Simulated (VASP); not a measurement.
# AgS: structure and properties in VASP, part 3 of 3

What structure does AgS take at this level, and what are its properties? The cell is invented: it takes the structure of a Materials Project entry for CuS (space group 225 there), with some of its atoms replaced by other elements, volume scaled by an estimate. It may not be a known or stable phase. Left out of this account: 1 further run (relaxation: it shows nothing beyond the runs told).

VASP 6.6.1; AM05; plane waves and PAW (Ag, S); invented cell.

Still holding for the runs below: This run has no spin polarisation. Its electron count is odd, so without a moment it is a metal by construction.

So far. Step 4 (Density, ELF and potential (AM05)): In this run the pressure is -0.12 GPa, small enough to go on. Step 5 (Bands along the symmetry lines (AM05)): There is no gap at this level. The relaxed cell has a = 5.177 Å (conventional setting).

**6. Total and projected DOS (AM05)**

Here the states are counted by energy and projected on the atoms. The mesh is finer than in the run before.

INCAR reads:

```
SYSTEM = AgS
PREC = Accurate
ENCUT = 400
EDIFF = 1E-06
NELM = 100
ISMEAR = -5
SIGMA = 0.05
LREAL = .FALSE.
ALGO = Normal
GGA = AM
NBANDS = 20
LORBIT = 11
LWAVE = .FALSE.
LCHARG = .FALSE.
NEDOS = 2001
```

POSCAR reads:

```
AgS
1.0
    0.0000000000      2.5883250713      2.5883250713
    2.5883250713      0.0000000000      2.5883250713
    2.5883250713      2.5883250713      0.0000000000
Ag S
1 1
Direct
    0.0000000000      0.0000000000      0.0000000000
    0.5000000000      0.5000000000      0.5000000000
```

KPOINTS reads:

```
Automatic mesh
0
Gamma
11 11 11
0 0 0
```

The projector-augmented-wave data sets are Ag and S (PBE family, release 64).

Run with:

```
> mpirun -np 1 vasp_std
```

The program printed:

```text
[... set-up lines as in an earlier step ...]
 entering main loop
       N       E                     dE             d eps       ncg     rms          rms(c)
DAV:   1     0.768503413202E+02    0.76850E+02   -0.63089E+03  2320   0.605E+02
DAV:   2    -0.516961894315E+01   -0.82020E+02   -0.74197E+02  2604   0.169E+02
DAV:   3    -0.781082052993E+01   -0.26412E+01   -0.26170E+01  2672   0.307E+01
DAV:   4    -0.782503238525E+01   -0.14212E-01   -0.14210E-01  2488   0.248E+00
DAV:   5    -0.782515817718E+01   -0.12579E-03   -0.12577E-03  2672   0.225E-01    0.109E+01
DAV:   6    -0.712489932540E+01    0.70026E+00   -0.16579E+00  2492   0.171E+01    0.865E+00
DAV:   7    -0.708816288907E+01    0.36736E-01   -0.16840E-01  2436   0.403E+00    0.430E+00
DAV:   8    -0.708185336409E+01    0.63095E-02   -0.13484E-02  2540   0.752E-01    0.599E-01
DAV:   9    -0.708133876822E+01    0.51460E-03   -0.45382E-04  2580   0.300E-01    0.182E-01
DAV:  10    -0.708136190479E+01   -0.23137E-04   -0.18021E-04  2552   0.849E-02    0.491E-02
DAV:  11    -0.708135788332E+01    0.40215E-05   -0.15416E-05  2520   0.347E-02    0.118E-02
DAV:  12    -0.708135763601E+01    0.24731E-06   -0.16838E-06  2372   0.950E-03
   1 F= -.70813576E+01 E0= -.70813576E+01  d E =0.000000E+00
 -----------------------------------------------------------------------------
|                                                                             |
|           W    W    AA    RRRRR   N    N  II  N    N   GGGG   !!!           |
|           W    W   A  A   R    R  NN   N  II  NN   N  G    G  !!!           |
|           W    W  A    A  R    R  N N  N  II  N N  N  G       !!!           |
|           W WW W  AAAAAA  RRRRR   N  N N  II  N  N N  G  GGG   !            |
|           WW  WW  A    A  R   R   N   NN  II  N   NN  G    G                |
|           W    W  A    A  R    R  N    N  II  N    N   GGGG   !!!           |
|                                                                             |
|     Tetrahedron method does not include variations of the Fermi             |
|     occupations, so forces and stress will be inaccurate. We suggest        |
|     using a different smearing scheme ISMEAR = 1 or 2 for metals in         |
|     relaxations.                                                            |
|                                                                             |
 -----------------------------------------------------------------------------
```

Wall time 9.4 s (1 MPI rank of AMD EPYC 9R45, shared host); peak memory 0.12 GiB.

From OUTCAR (step 6):

```text
   k-points           NKPTS =     56   k-points in BZ     NKDIM =     56   number of bands    NBANDS=     20

   NELECT =      17.0000    total number of electrons

 E-fermi :   6.8625

 k-point     1 :       0.0000    0.0000    0.0000
  band No.  band energies     occupation
    ...
      5       2.5621      2.00000
      6       2.5621      2.00000
      7       5.7650      2.00000
      8       5.7650      2.00000
      9       5.7650      2.00000
     10       9.6135      0.00000
     11      17.2164      0.00000
     12      17.2164      0.00000
     13      17.2164      0.00000
     14      18.3588      0.00000
    ...

  Total       -0.0031156     -0.0031156     -0.0031156      0.0000000     -0.0000000      0.0000000
  in kB       -0.1439353     -0.1439353     -0.1439353      0.0000000     -0.0000000      0.0000000
  external PRESSURE =      -0.1439353 kB  Pullay stress =       0.0000000 kB

 POSITION                                       TOTAL-FORCE (eV/Angst)
 -----------------------------------------------------------------------------------
      0.00000      0.00000      0.00000         0.000000      0.000000     -0.000000
      2.58833      2.58833      2.58833        -0.000000     -0.000000      0.000000
 -----------------------------------------------------------------------------------
    total drift:                                0.000000     -0.000000     -0.000000

  FREE ENERGIE OF THE ION-ELECTRON SYSTEM (eV)
  ---------------------------------------------------
  free  energy   TOTEN  =        -7.0813576360 eV

  energy  without entropy=       -7.0813576360  energy(sigma->0) =       -7.08135764

[... 6 parts as in an earlier step ...]

[... 10 further parts left out ...]
```

With tetrahedra the forces and stress of a metal are not exact derivatives of the energy.

This step gave:

```yaml
irreducible_k_points: 56
free_energy_toten: -7.081 eV
fermi_energy: 6.862 eV
pressure: -0.01439 GPa
dos_at_the_fermi_level: 1.046 states/eV/cell
```

The density of states has structure finer than the step of the table below, so its rows give means over 0.5 eV, whole bins alone (the curve runs from -12.0 to 7.99 eV). Peaks (eV: height): total -5.12: 7.31, -3.70: 13.7, -2.91: 7.89, 5.18: 1.82, 7.39: 2.75; Ag d -5.12: 4.03, -3.70: 12.7, -2.91: 5.26; S p -5.83: 0.614, -5.12: 1.15, -2.91: 0.879, -2.63: 0.489, -1.58: 0.6, -1.02: 0.671, 7.39: 0.238.

States under -12.0 eV and over 8.0 eV are left out. Density of states against energy, zero at the Fermi level; means over each step; values in states/eV/cell:

| energy (eV) | total | Ag d | S p |
| --- | --- | --- | --- |
| -7.0 | 0 | 0 | 0 |
| -6.5 | 0.381 | 0.100 | 0.0807 |
| -6.0 | 1.94 | 0.686 | 0.397 |
| -5.5 | 3.66 | 2.02 | 0.623 |
| -5.0 | 4.69 | 2.93 | 0.597 |
| -4.5 | 1.33 | 1.05 | 0.0783 |
| -4.0 | 4.46 | 4.05 | 0.0550 |
| -3.5 | 3.59 | 3.28 | 0.0571 |
| -3.0 | 2.40 | 1.53 | 0.297 |
| -2.5 | 1.91 | 0.903 | 0.369 |
| -2.0 | 1.27 | 0.437 | 0.358 |
| -1.5 | 1.39 | 0.432 | 0.437 |
| -1.0 | 1.48 | 0.389 | 0.547 |
| -0.5 | 1.16 | 0.333 | 0.419 |
| 0.0 | 1.05 | 0.308 | 0.399 |
| 0.5 | 0.987 | 0.303 | 0.399 |
| 1.0 | 0.502 | 0.161 | 0.215 |
| 1.5 | 0 | 0 | 0 |
| 2.0 | 0.0271 | 1.8e-4 | 7.9e-4 |
| 2.5 | 0.109 | 0.00109 | 0.00526 |
| 3.0 | 0.172 | 0.00257 | 0.0121 |
| 3.5 | 0.267 | 0.00544 | 0.0238 |
| 4.0 | 0.382 | 0.0104 | 0.0407 |
| 4.5 | 0.717 | 0.0222 | 0.0763 |
| 5.0 | 1.52 | 0.0554 | 0.176 |
| 5.5 | 0.738 | 0.0247 | 0.0870 |
| 6.0 | 0.249 | 0.00738 | 0.0292 |
| 6.5 | 0.971 | 0.0315 | 0.116 |
| 7.0 | 1.12 | 0.0527 | 0.126 |
| 7.5 | 1.65 | 0.170 | 0.134 |

The finer mesh and the other smearing move the Fermi level by -0.17 eV from the 8×8×8 run, one measure of the sampling error in the zero of the bands above. Of the states within 0.3 eV of the Fermi level, the largest shares in the PAW spheres are S p 38 % and Ag d 29 %. The rest lies in smaller channels or between the spheres.

**7. Zone-centre phonons (AM05)**

Zone-centre modes test whether the atoms sit at a minimum within this cell. IBRION = 8 takes the force constants from linear response, which needs tightly converged orbitals.

INCAR reads:

```
SYSTEM = AgS
PREC = Accurate
ENCUT = 400
EDIFF = 1E-08
NELM = 100
ISMEAR = 1
SIGMA = 0.2
LREAL = .FALSE.
ALGO = Normal
GGA = AM
NBANDS = 14
LORBIT = 11
LWAVE = .FALSE.
LCHARG = .FALSE.
IBRION = 8
ISIF = 2
```

POSCAR is that of step 6.

KPOINTS reads:

```
Automatic mesh
0
Gamma
13 13 13
0 0 0
```

Run with:

```
> mpirun -np 1 vasp_std
```

The program printed:

```text
[... set-up lines as in an earlier step ...]
 entering main loop
       N       E                     dE             d eps       ncg     rms          rms(c)
DAV:   1     0.690270334020E+02    0.69027E+02   -0.68556E+03  2512   0.868E+02
DAV:   2    -0.578159905132E+01   -0.74809E+02   -0.69720E+02  2892   0.204E+02
DAV:   3    -0.780940633582E+01   -0.20278E+01   -0.20194E+01  2802   0.351E+01
DAV:   4    -0.782215047908E+01   -0.12744E-01   -0.12743E-01  2880   0.313E+00
DAV:   5    -0.782229416260E+01   -0.14368E-03   -0.14368E-03  2766   0.324E-01    0.109E+01
DAV:   6    -0.710666151004E+01    0.71563E+00   -0.28224E+00  2700   0.244E+01    0.863E+00
DAV:   7    -0.708135303211E+01    0.25308E-01   -0.27901E-01  2406   0.619E+00    0.427E+00
DAV:   8    -0.707508517197E+01    0.62679E-02   -0.16942E-02  2772   0.116E+00    0.721E-01
DAV:   9    -0.707416248139E+01    0.92269E-03   -0.16151E-03  2760   0.625E-01    0.161E-01
DAV:  10    -0.707419574662E+01   -0.33265E-04   -0.51595E-04  2640   0.174E-01    0.664E-02
DAV:  11    -0.707417983666E+01    0.15910E-04   -0.39984E-05  2694   0.730E-02    0.302E-02
DAV:  12    -0.707417761410E+01    0.22226E-05   -0.79833E-06  2706   0.188E-02    0.118E-02
DAV:  13    -0.707417729857E+01    0.31553E-06   -0.96324E-07  2858   0.121E-02    0.336E-03
DAV:  14    -0.707417724251E+01    0.56065E-07   -0.18967E-07  2724   0.351E-03    0.549E-04
DAV:  15    -0.707417721788E+01    0.24623E-07   -0.10214E-08  1944   0.139E-03    0.593E-04
DAV:  16    -0.707417721488E+01    0.30002E-08   -0.19923E-09  1302   0.315E-04
   1 F= -.70741772E+01 E0= -.70727030E+01  d E =-.442250E-02
 Linear response reoptimize wavefunctions to high precision
DAV:   1    -0.707417721709E+01   -0.22110E-08   -0.15433E-10  1356   0.122E-04
DAV:   2    -0.707417721707E+01    0.26603E-10   -0.15136E-11  1242   0.294E-05
 Linear response DOF=           2
 Linear response progress:
  Degree of freedom:   1/  2
       N       E                     dE             d eps       ncg     rms          rms(c)
RMM:   1    -0.299564420653E+00   -0.29956E+00   -0.20482E-01  8688   0.395E+00
RMM:   2    -0.295605146807E+00    0.39593E-02   -0.32186E-03  8304   0.420E-01    0.871E-02
RMM:   3    -0.295381487265E+00    0.22366E-03   -0.11452E-04  9154   0.742E-02    0.531E-02
RMM:   4    -0.295298171561E+00    0.83316E-04   -0.13501E-04  8981   0.766E-02    0.121E-02
RMM:   5    -0.295312302304E+00   -0.14131E-04   -0.32546E-06  9424   0.136E-02    0.367E-03
RMM:   6    -0.295303394911E+00    0.89074E-05   -0.33008E-07  9588   0.412E-03    0.640E-04
RMM:   7    -0.295297798803E+00    0.55961E-05   -0.14084E-08  9793   0.847E-04    0.196E-04
RMM:   8    -0.295295064703E+00    0.27341E-05   -0.66764E-09  9485   0.511E-04    0.957E-05
RMM:   9    -0.295294640404E+00    0.42430E-06   -0.89292E-10  9504   0.234E-04    0.122E-05
RMM:  10    -0.295294742861E+00   -0.10246E-06   -0.66453E-09 10206   0.536E-05    0.144E-06
RMM:  11    -0.295294760883E+00   -0.18022E-07   -0.66113E-09  9091   0.221E-05    0.980E-07
RMM:  12    -0.295294758461E+00    0.24218E-08    0.25764E-09  6652   0.193E-05    0.637E-07
 first order change of Fermi-energy  -0.23709E-03
 force on displaced ion       1 direction 1 :  -5.226   0.000   0.000
 Linear response progress:
  Degree of freedom:   2/  2
       N       E                     dE             d eps       ncg     rms          rms(c)
RMM:   1    -0.100515099840E+00   -0.10052E+00    0.22327E-02 12861   0.202E+00
RMM:   2    -0.986837355185E-01    0.18314E-02   -0.16996E-03  8647   0.272E-01    0.802E-02
RMM:   3    -0.987672297909E-01   -0.83494E-04   -0.47527E-05  8753   0.487E-02    0.417E-02
RMM:   4    -0.988970678759E-01   -0.12984E-03   -0.28563E-05  8802   0.340E-02    0.542E-03
RMM:   5    -0.988926067076E-01    0.44612E-05   -0.96579E-07  8937   0.738E-03    0.261E-03
RMM:   6    -0.988954443644E-01   -0.28377E-05   -0.73805E-09  9126   0.761E-04    0.164E-03
RMM:   7    -0.989022298563E-01   -0.67855E-05   -0.35822E-08  8371   0.779E-04    0.179E-04
RMM:   8    -0.989007926817E-01    0.14372E-05    0.44598E-09  9265   0.169E-04    0.212E-05
RMM:   9    -0.989008418596E-01   -0.49178E-07    0.27509E-10  9435   0.553E-05    0.724E-06
RMM:  10    -0.989008586187E-01   -0.16759E-07   -0.88058E-09  9391   0.145E-05    0.318E-06
RMM:  11    -0.989008453833E-01    0.13235E-07    0.12273E-08  8150   0.114E-05    0.405E-07
RMM:  12    -0.989008417957E-01    0.35877E-08    0.28647E-09  5337   0.804E-06    0.335E-07
 first order change of Fermi-energy   0.91776E-03
 force on displaced ion       2 direction 1 :  -5.238   0.000   0.000
 Linear response finished
```

Wall time 83 s (1 MPI rank); peak memory 0.25 GiB.

Parts of OUTCAR (step 7):

```text
   k-points           NKPTS =     84   k-points in BZ     NKDIM =     84   number of bands    NBANDS=     14

   NELECT =      17.0000    total number of electrons

  Total        0.0093488      0.0093488      0.0093488     -0.0000000      0.0000000      0.0000000
  in kB        0.4318966      0.4318966      0.4318966     -0.0000000      0.0000000      0.0000000
  external PRESSURE =       0.4318966 kB  Pullay stress =       0.0000000 kB

 POSITION                                       TOTAL-FORCE (eV/Angst)
 -----------------------------------------------------------------------------------
      0.00000      0.00000      0.00000         0.000000      0.000000      0.000000
      2.58833      2.58833      2.58833         0.000000     -0.000000     -0.000000
 -----------------------------------------------------------------------------------
    total drift:                                0.000000     -0.000000     -0.000000

 Eigenvectors and eigenvalues of the dynamical matrix
 ----------------------------------------------------

   1 f  =    7.194573 THz    45.204834 2PiTHz  239.985118 cm-1    29.754349 meV
             X         Y         Z           dx          dy          dz
      0.000000  0.000000  0.000000    -0.478277    0.000000    0.000000
      2.588325  2.588325  2.588325     0.878209    0.000000    0.000000

   2 f  =    7.194573 THz    45.204834 2PiTHz  239.985118 cm-1    29.754349 meV
             X         Y         Z           dx          dy          dz
      0.000000  0.000000  0.000000     0.000000   -0.478277    0.000000
      2.588325  2.588325  2.588325     0.000000    0.878209    0.000000

   3 f  =    7.194573 THz    45.204834 2PiTHz  239.985118 cm-1    29.754349 meV
             X         Y         Z           dx          dy          dz
      0.000000  0.000000  0.000000     0.000000    0.000000   -0.478277
      2.588325  2.588325  2.588325     0.000000    0.000000    0.878209

   4 f/i=    0.003442 THz     0.021628 2PiTHz    0.114821 cm-1     0.014236 meV
             X         Y         Z           dx          dy          dz
      0.000000  0.000000  0.000000    -0.878209    0.000000    0.000000
      2.588325  2.588325  2.588325    -0.478277    0.000000    0.000000

   5 f/i=    0.003442 THz     0.021628 2PiTHz    0.114821 cm-1     0.014236 meV
             X         Y         Z           dx          dy          dz
      0.000000  0.000000  0.000000     0.000000    0.878209    0.000000
      2.588325  2.588325  2.588325     0.000000    0.478277    0.000000

   6 f/i=    0.003442 THz     0.021628 2PiTHz    0.114821 cm-1     0.014236 meV
             X         Y         Z           dx          dy          dz
      0.000000  0.000000  0.000000     0.000000    0.000000    0.878209
      2.588325  2.588325  2.588325     0.000000    0.000000    0.478277

 ELASTIC MODULI CONTR FROM IONIC RELAXATION (kBar)
 Direction    XX          YY          ZZ          XY          YZ          ZX
 --------------------------------------------------------------------------------
 XX           0.0000      0.0000      0.0000      0.0000      0.0000      0.0000
 YY           0.0000      0.0000      0.0000      0.0000      0.0000      0.0000
 ZZ           0.0000      0.0000      0.0000      0.0000      0.0000      0.0000
 XY           0.0000      0.0000      0.0000      0.0000      0.0000      0.0000
 YZ           0.0000      0.0000      0.0000      0.0000      0.0000      0.0000
 ZX           0.0000      0.0000      0.0000      0.0000      0.0000      0.0000
 --------------------------------------------------------------------------------

[... 6 parts as in an earlier step ...]

[... 4 further parts left out ...]
```

Energies printed during the response cycles are not total energies of the cell.

Numbers from this step:

```
bands                     : 14
irreducible k-points      : 84
pressure of the cell      : 0.04319 GPa
largest force of the cell : 0 eV/Å
Fermi energy              : 6.898 eV
```

The modes at Γ (shares of kinetic energy by element, %):

```csv
mode,frequency (cm⁻¹),symmetry,Ag %,S %
1,-0.1,acoustic,77,23
2,-0.1,acoustic,77,23
3,-0.1,acoustic,77,23
4,240.0,T1u,23,77
5,240.0,T1u,23,77
6,240.0,T1u,23,77
```

Displacements in mode 4 (240.0 cm⁻¹), the largest set to 1:
```
Ag1  0.00  0.00 -0.30
S2   0.00  0.00  1.00
```

The three acoustic modes lie within 0.1 cm⁻¹ of zero, and all others are real. By the characters of their eigenvectors the optical modes sort into (cm⁻¹) infrared active: T1u 240.

**8. What came out**

| Item | Value |
| --- | --- |
| relaxed volume | 17.34 Å³/atom |
| relaxed conventional cell a, b, c | 5.177, 5.177, 5.177 Å |
| space group after relaxing, within 0.02 Å | Fm-3m (No. 225) |
| band gap | none, a metal |
| DOS at the Fermi level | 1.05 states/eV/cell |
| highest zone-centre mode | 240 cm⁻¹ |

What this shows: With AM05, AgS relaxes to 17.34 Å³/atom in space group Fm-3m (held by the symmetry of the run) and comes out as a metal. Bands along the symmetry lines (AM05): Of the bands kept, 2 cross the Fermi level on this path. Zone-centre phonons (AM05): The highest mode in this list at Γ, 240.0 cm⁻¹, is mostly motion of S (77 % of the kinetic energy). Spin-orbit coupling is left out; it would split some degenerate bands. The k-sampling is coarse for a metal, so the Fermi level, pressures and the shape of the cell carry errors. With an odd electron count and no spin the cell is a metal by construction. Modes at Γ alone can't show that the crystal is stable at other wave vectors. No search among competing phases was made. All values are for a static lattice at zero temperature.

[Lines on the potential files, build, host, timing and source positions are cut from VASP's logs without a mark.]

[Logs are printed without paths, hosts, clocks, repeated set-up lines and the standing remarks that a program may print on its own settings, such as how far it seeks lower states.]

[Hosts, paths, dates, database ids (printed as entryN), source tags and the programs' standing remarks are cut or masked in the printed files.]

[A measured line is paired with the nearest computed mode of its activity, which favours agreement.]

[In band tables of VASP the shares of atoms and orbitals are scaled to a sum of 1 inside the atoms' spheres.]
